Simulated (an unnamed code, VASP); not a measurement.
CsMg3 in VASP and in the unnamed code

The input INCAR:

```
SYSTEM = CsMg3
PREC = Accurate
ENCUT = 600
EDIFF = 1E-7
ISMEAR = -1
SIGMA = 0.05
LREAL = .False.
LASPH = .True.
NELM = 60
ALGO = Normal
ISIF = 3
LWAVE = .False.
LCHARG = .False.
GGA = B5
ALDAX = 1.0
AGGAX = 1.0
AGGAC = 1.0
ALDAC = 0.0
IBRION = 2
NSW = 60
EDIFFG = -0.02
```

File KPOINTS:

```
Automatic mesh
0
Gamma
  5 5 3
  0 0 0
```

File POSCAR:

```
CsMg3
1.0
    3.7526040000      0.0000000000      0.0000000000
    0.0000000000      4.9007570000      0.0000000000
    0.0000000000      0.0000000000      8.4345170000
Cs Mg
1 3
Direct
    0.5000000000      0.0000000000      0.1375930000
    0.5000000000      0.5000000000      0.7490380000
    0.0000000000      0.5000000000      0.4491800000
    0.0000000000      0.0000000000      0.6641890000
```

Contents of input.yaml:

```yaml
crystal:
  lattice:
    - [3.752604, 0.0, 0.0]
    - [0.0, 4.900757, 0.0]
    - [0.0, 0.0, 8.434517]
  atoms:
    - { symbol: Cs, position: [0.5, 0.0, 0.137593] }
    - { symbol: Mg, position: [0.5, 0.5, 0.749038] }
    - { symbol: Mg, position: [0.0, 0.5, 0.44918] }
    - { symbol: Mg, position: [0.0, 0.0, 0.664189] }
hamiltonian:
  xc: blyp
  pseudopotentials: { kind: paw }
kpoints:
  mp_grid: { grid: [5, 5, 3] }
scf:
  occupations: { method: fermi_dirac, width: 0.05 }
output:
  forces: true
  stress: true
  eigenvalues: true
relax:
  f_tol: 0.01
  max_steps: 40
  cell: { stress_tol: 0.05 }
```

The cell comes from a database or a generator and needn't be the stable form of this composition.

Alike in both runs: task relaxation of cell and atoms; functional BLYP; k mesh 5 × 5 × 3; occupations fermi-dirac, width 0.05 eV; no spin polarisation.

|  | VASP | unnamed code |
| --- | --- | --- |
| version | VASP 6.6.1 | unnamed code |
| potentials or method | VASP PAW PBE potentials, release 64 (Cs_sv, Mg) | unnamed-code PAW |
| plane-wave cutoff (eV) | 600 | 420 |
| valence electrons in the cell | 15 | 39 |

VASP gave:

| Quantity | Value |
| --- | --- |
| gap on the k mesh at the Fermi level, each at its own relaxed structure (eV) | none |
| relaxed volume (Å³/atom) | 42.08 |
| relaxed cell length with the largest relative difference (Å) | 5.171 |
| energy change over the relaxation (meV/atom) | -13 |

Problem. What did the unnamed code give for the same quantities?

Solution. gap on the k mesh at the Fermi level, each at its own relaxed structure (eV): none; relaxed volume (Å³/atom): 42.00; relaxed cell length with the largest relative difference (Å): 5.162; energy change over the relaxation (meV/atom): -13.

A gap of «none» marks a metal or a gap that the smearing closes. The two sets of potentials don't hold the same shells in valence.

Caveats: the PAW data sets were made with another functional, which shifts forces and pressure a little (VASP); the plane-wave basis is chosen anew once the cell has moved, so the energies of steps on either side of that aren't comparable (unnamed code); the PAW data sets come from PBE, with cores solved anew for the run's functional, which leaves a small shift of forces and pressure (unnamed code). Spin-orbit coupling is left out, which matters for the levels of Cs.

Cost of the runs:

- unnamed code: 25 s of wall time on 2 threads of an Arm Neoverse V2, started by `dft run input.yaml --threads 2 --pin off --max-ram 5632MiB --backend cpu --events-out ev --progress --plain --runs-dir out`.

Each run was timed once on a shared host, so it is rough. The unnamed code's time covers its whole relaxation, of 8 steps. The unnamed code was a development build.
